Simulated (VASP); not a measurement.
# MgRh (Pm-3m) in VASP: single point with r2SCAN

Aim: the single point of MgRh with r2SCAN.

Everything below comes from runs of VASP 6.6.1. Logs are shortened: lines on timing, memory, paths and dates and some standing lists are left out, and cuts for length are marked.

### Step 1. The cell of the first run

The structure is cubic, space group Pm-3m (No. 221). Conventional cell: a = 3.092 Å, b = 3.092 Å, c = 3.092 Å, α = 90.00°, β = 90.00°, γ = 90.00°. Mg (site symmetry m-3m) has 8 Rh at 2.68 Å and 6 Mg at 3.09 Å within 3.5 Å. Rh (site symmetry m-3m) has 8 Mg at 2.68 Å and 6 Rh at 3.09 Å within 3.5 Å.

### Step 2. Single point, r2SCAN

POSCAR

```
MgRh
1.0
    3.0917390256      0.0000000000      0.0000000000
    0.0000000000      3.0917390256      0.0000000000
    0.0000000000      0.0000000000      3.0917390256
Mg Rh
1 1
Direct
    0.0000000000      0.0000000000      0.0000000000
    0.5000000000      0.5000000000      0.5000000000
```

INCAR.step1

```
ALGO = Normal
EDIFF = 1E-4
ENCUT = 520
GGA = PE
ISMEAR = -1
LASPH = True
LCHARG = False
LREAL = False
LWAVE = True
NBANDS = 16
NELM = 60
PREC = Accurate
SIGMA = 0.1
```

INCAR.step2

```
ALGO = Normal
EDIFF = 1E-6
ENCUT = 520
ISIF = 2
ISMEAR = -1
ISTART = 1
LASPH = True
LCHARG = True
LELF = True
LMIXTAU = True
LREAL = False
LVHAR = True
LWAVE = False
METAGGA = R2SCAN
NBANDS = 16
NELM = 60
PREC = Accurate
SIGMA = 0.1
```

KPOINTS

```
k-points
0
Gamma
  10 10 10
```

Potentials or basis: VASP PAW PBE potentials, release 64 (Mg, Rh_pv).

The run is started by

```console
$ cat potpaw_PBE.64/Mg/POTCAR potpaw_PBE.64/Rh_pv/POTCAR > POTCAR
$ cp INCAR.step1 INCAR
$ mpirun -np 1 vasp_std > vasp.out
$ cp INCAR.step2 INCAR
$ mpirun -np 1 vasp_std > vasp.out
```

OUTCAR:

```text
EDIFF = 1E-6
   ENCUT = 520
   ISIF = 2
   ISMEAR = -1
   ISTART = 1
   LASPH = True
   LREAL = False
   METAGGA = R2SCAN
   NELM = 60
   PREC = Accurate

 ion  position               nearest neighbor table
   1  0.000  0.000  0.000-   2 2.68   2 2.68   2 2.68   2 2.68   2 2.68   2 2.68   2 2.68   2 2.68

   2  0.500  0.500  0.500-   1 2.68   1 2.68   1 2.68   1 2.68   1 2.68   1 2.68   1 2.68   1 2.68

  LATTYP: Found a simple cubic cell.
 ALAT       =     3.0917390256

  Lattice vectors:

 A1 = (   3.0917390256,   0.0000000000,   0.0000000000)
 A2 = (   0.0000000000,   3.0917390256,   0.0000000000)
 A3 = (   0.0000000000,   0.0000000000,   3.0917390256)

Analysis of symmetry for initial positions (statically):
=====================================================================
 Subroutine PRICEL returns:
 Original cell was already a primitive cell.

 Routine SETGRP: Setting up the symmetry group for a
 simple cubic supercell.

 Subroutine GETGRP returns: Found 48 space group operations
 (whereof 48 operations were pure point group operations)
 out of a pool of 48 trial point group operations.

The static configuration has the point symmetry O_h .

Analysis of symmetry for dynamics (positions and initial velocities):
=====================================================================
 Subroutine PRICEL returns:
 Original cell was already a primitive cell.

 Routine SETGRP: Setting up the symmetry group for a
 simple cubic supercell.

 Subroutine GETGRP returns: Found 48 space group operations
 (whereof 48 operations were pure point group operations)
 out of a pool of 48 trial point group operations.

The dynamic configuration has the point symmetry O_h .

 Subroutine INISYM returns: Found 48 space group operations
 (whereof 48 operations are pure point group operations),
 and found     1 'primitive' translations

----------------------------------------------------------------------------------------

                                     Primitive cell

  volume of cell :      29.5535

  direct lattice vectors                    reciprocal lattice vectors
     3.091739026  0.000000000  0.000000000     0.323442565  0.000000000  0.000000000
     0.000000000  3.091739026  0.000000000     0.000000000  0.323442565  0.000000000
     0.000000000  0.000000000  3.091739026     0.000000000  0.000000000  0.323442565

  length of vectors
     3.091739026  3.091739026  3.091739026     0.323442565  0.323442565  0.323442565

  position of ions in fractional coordinates (direct lattice)
     0.000000000  0.000000000  0.000000000
     0.500000000  0.500000000  0.500000000

  ion indices of the primitive-cell ions
   primitive index   ion index
                 1           1
                 2           2

----------------------------------------------------------------------------------------

 KPOINTS: k-points

Automatic generation of k-mesh.
 Grid dimensions read from file:
 generate k-points for:   10   10   10

 Generating k-lattice:

  Cartesian coordinates                     Fractional coordinates (reciprocal lattice)
     0.032344256  0.000000000  0.000000000     0.100000000  0.000000000  0.000000000
     0.000000000  0.032344256  0.000000000     0.000000000  0.100000000  0.000000000
     0.000000000  0.000000000  0.032344256     0.000000000  0.000000000  0.100000000

  Length of vectors
     0.032344256  0.032344256  0.032344256

  Shift w.r.t. Gamma in fractional coordinates (k-lattice)
     0.000000000  0.000000000  0.000000000

 Subroutine IBZKPT returns following result:
 ===========================================

 Found     56 irreducible k-points:

 Following reciprocal coordinates:
            Coordinates               Weight
  0.000000  0.000000  0.000000      1.000000
  0.100000  0.000000  0.000000      6.000000
  0.200000  0.000000  0.000000      6.000000
  0.300000  0.000000  0.000000      6.000000
  0.400000  0.000000  0.000000      6.000000
  0.500000  0.000000  0.000000      3.000000
[... 16 lines left out ...]
  0.200000  0.100000  0.100000     24.000000
  0.300000  0.100000  0.100000     24.000000
 [... further k-points ...]
   k-points           NKPTS =     56   k-points in BZ     NKDIM =     56   number of bands    NBANDS=     16
   number of dos      NEDOS =    301   number of ions     NIONS =      2
   total plane-waves  NPLWV =  13824
   dimension x,y,z NGX =    24 NGY =   24 NGZ =   24
   dimension x,y,z NGXF=    48 NGYF=   48 NGZF=   48
   ions per type =               1   1
   NGX,Y,Z   is equivalent  to a cutoff of  12.91, 12.91, 12.91 a.u.
   NGXF,Y,Z  is equivalent  to a cutoff of  25.81, 25.81, 25.81 a.u.
 SYSTEM =  unknown system
   PREC   = accura    normal or accurate (medium, high low for compatibility)
   ISTART =      1    job   : 0-new  1-cont  2-samecut
   ICHARG =      0    charge: 1-file 2-atom 10-const
   ISPIN  =      1    spin polarized calculation?
   LNONCOLLINEAR =      F non collinear calculations
   LSORBIT =      F    spin-orbit coupling
   LASPH  =      T    aspherical Exc in radial PAW
   ENCUT  =  520.0 eV  38.22 Ry    6.18 a.u.   5.75  5.75  5.75*2*pi/ulx,y,z
   NELM   =     60;   NELMIN=  2; NELMDL=  0     # of ELM steps
   EDIFF  = 0.1E-05   stopping-criterion for ELM
   LREAL  =      F    real-space projection
   EDIFFG = 0.1E-04   stopping-criterion for IOM
   NSW    =      0    number of steps for IOM
   IBRION =     -1    ionic relax: 0-MD 1-quasi-New 2-CG
   NFREE  =      0    steps in history (QN), initial steepest desc. (CG)
   ISIF   =      2    stress and relaxation
   ISYM   =      2    0-nonsym 1-usesym 2-fastsym
   POTIM  = 0.5000    time-step for ionic-motion
   TEBEG  =    0.0;   TEEND  =   0.0 temperature during run
   PSTRESS=    0.0 pullay stress
   NELECT =      17.0000    total number of electrons
   NUPDOWN=      -1.0000    fix difference up-down
   EMIN   =  10.00;   EMAX   =-10.00  energy-range for DOS
   EFERMI =   0.00;   METHOD = LEGACY
   ISMEAR =    -1;   SIGMA  =   0.10  broadening in eV -4-tet -1-fermi 0-gaus
   EFERMI_NEDOS =   21; number of points for ismear=-14 and -15
   IALGO  =     38    algorithm
   IMIX   =      4    mixing-type and parameters
     AMIX     =   0.40;   BMIX     =  1.00
     AMIX_MAG =   1.60;   BMIX_MAG =  1.00
  volume/ion in A,a.u.               =      14.78        99.72
  Fermi-wavevector in a.u.,A,eV,Ry     =   1.361513  2.572886 25.221342  1.853716
  Thomas-Fermi vector in A             =   2.488082
   LORBIT       =      0    0 simple, 1 ext, 2 COOP (PROOUT), +10 PAW based schemes
   METAGGA = R2SCAN    functional components
   LHFCALC =     F    Hartree Fock is set to
   AEXX    =    0.0000 exact exchange contribution
   IVDW    =     0    specifies the selected vdW correction
   LEPSILON=     F    determine dielectric tensor
   LRPA    =     F    only Hartree local field effects (RPA)
 non-spin polarized calculation
  energy-cutoff  :      520.00
  volume of cell :       29.55
 maximum number of plane-waves:       840
 NGX is ok and might be reduce to    24
   NGX = 11   NGY = 11   NGZ = 11

 number of electron      17.0000011 magnetization

 Free energy of the ion-electron system (eV)
  ---------------------------------------------------
  ext. energy  EPLUGINS =         0.00000000
  ---------------------------------------------------
  free energy    TOTEN  =       -29.26732655 eV

  energy without entropy =      -29.22887728  energy(sigma->0) =      -29.24810191

 E-fermi :   6.7008     XC(G=0): -12.6021

 val. band max:        6.6232503882   @ k =   0.4000   0.4000   0.2000
 cond. band min:       6.7111108918   @ k =   0.5000   0.3000   0.0000
 fundamental gap:      0.0878605036
 Fermi energy:         6.7007996895

 k-point     1 :       0.0000    0.0000    0.0000
  band No.  band energies     occupation
      1     -39.9346      2.00000
      2     -39.9346      2.00000
      3     -39.9346      2.00000
      4      -0.6726      2.00000
      5       3.6287      2.00000
      6       3.6287      2.00000
[... 8 lines left out ...]
     15      24.8793      0.00000
     16      26.4340      0.00000

 k-point     2 :       0.1000    0.0000    0.0000
  band No.  band energies     occupation
      1     -39.9448      2.00000
      2     -39.9338      2.00000
      3     -39.9338      2.00000
      4      -0.4857      2.00000
      5       3.6766      2.00000
      6       3.7139      2.00000
[... 8 lines left out ...]
     15      25.4632      0.00000
     16      26.4384      0.00000

 k-point     3 :       0.2000    0.0000    0.0000
  band No.  band energies     occupation
      1     -39.9713      2.00000
      2     -39.9318      2.00000
      3     -39.9318      2.00000
      4       0.0524      2.00000
      5       3.8056      2.00000
      6       3.9303      2.00000
[... 8 lines left out ...]
     15      26.3045      0.00000
     16      26.3045      0.00000

 k-point     4 :       0.3000    0.0000    0.0000
  band No.  band energies     occupation
      1     -40.0040      2.00000
      2     -39.9292      2.00000
      3     -39.9292      2.00000
      4       0.8667      2.00000
      5       3.9734      2.00000
      6       4.1514      2.00000
[... 8 lines left out ...]
     15      24.8139      0.00000
     16      24.8139      0.00000
[... 324 lines left out ...]
 k-point    22 :       0.1000    0.1000    0.1000
  band No.  band energies     occupation
      1     -39.9438      2.00000
      2     -39.9428      2.00000
      3     -39.9428      2.00000
      4      -0.1171      2.00000
      5       3.8316      2.00000
      6       3.8316      2.00000
[... 8 lines left out ...]
     15      26.3391      0.00000
     16      26.4513      0.00000

 k-point    23 :       0.2000    0.1000    0.1000
  band No.  band energies     occupation
      1     -39.9695      2.00000
      2     -39.9412      2.00000
      3     -39.9407      2.00000
      4       0.4093      2.00000
      5       3.9568      2.00000
      6       4.0586      2.00000
[... 8 lines left out ...]
     15      25.1970      0.00000
     16      25.4101      0.00000

 k-point    24 :       0.3000    0.1000    0.1000
  band No.  band energies     occupation
      1     -40.0020      2.00000
      2     -39.9385      2.00000
      3     -39.9381      2.00000
      4       1.2023      2.00000
      5       4.1255      2.00000
      6       4.2185      2.00000
[... 8 lines left out ...]
     15      23.4803      0.00000
     16      24.5904      0.00000

 [... further k-points ...]
[... 5 lines left out ...]
  --------------------------------------------------------------------------------------
  -------------------------------------------------------------------------------------
  Total       -0.0308598     -0.0308598     -0.0308598      0.0000000      0.0000000     -0.0000000
  in kB       -1.6729975     -1.6729975     -1.6729975      0.0000000      0.0000000     -0.0000000
  external PRESSURE =      -1.6729975 kB  Pullay stress =       0.0000000 kB

 VOLUME and BASIS-vectors are now :
 -----------------------------------------------------------------------------
  energy-cutoff  :      520.00
  volume of cell :       29.55
      direct lattice vectors                 reciprocal lattice vectors
     3.091739026  0.000000000  0.000000000     0.323442565  0.000000000  0.000000000
     0.000000000  3.091739026  0.000000000     0.000000000  0.323442565  0.000000000
     0.000000000  0.000000000  3.091739026     0.000000000  0.000000000  0.323442565

 POSITION                                       TOTAL-FORCE (eV/Angst)
 -----------------------------------------------------------------------------------
      0.00000      0.00000      0.00000         0.000000      0.000000      0.000000
      1.54587      1.54587      1.54587         0.000000      0.000000      0.000000
 -----------------------------------------------------------------------------------
    total drift:                                0.000000     -0.000000     -0.000000

  FREE ENERGIE OF THE ION-ELECTRON SYSTEM (eV)
  ---------------------------------------------------
  free  energy   TOTEN  =       -29.2673265486 eV

  energy  without entropy=      -29.2288772761  energy(sigma->0) =      -29.24810191
```

Wall time 1.9 min (1 thread of Intel Xeon 8259CL, shared host); peak memory 0.16 GiB.

Results:

```
Free energy            : -29.2673 eV
Pressure               : -0.2 GPa
Band gap on the k mesh : zero (an odd number of electrons rules out a gap without spin polarisation)
```

Caveat: the PAW data sets were made with another functional, which shifts forces and pressure a little.
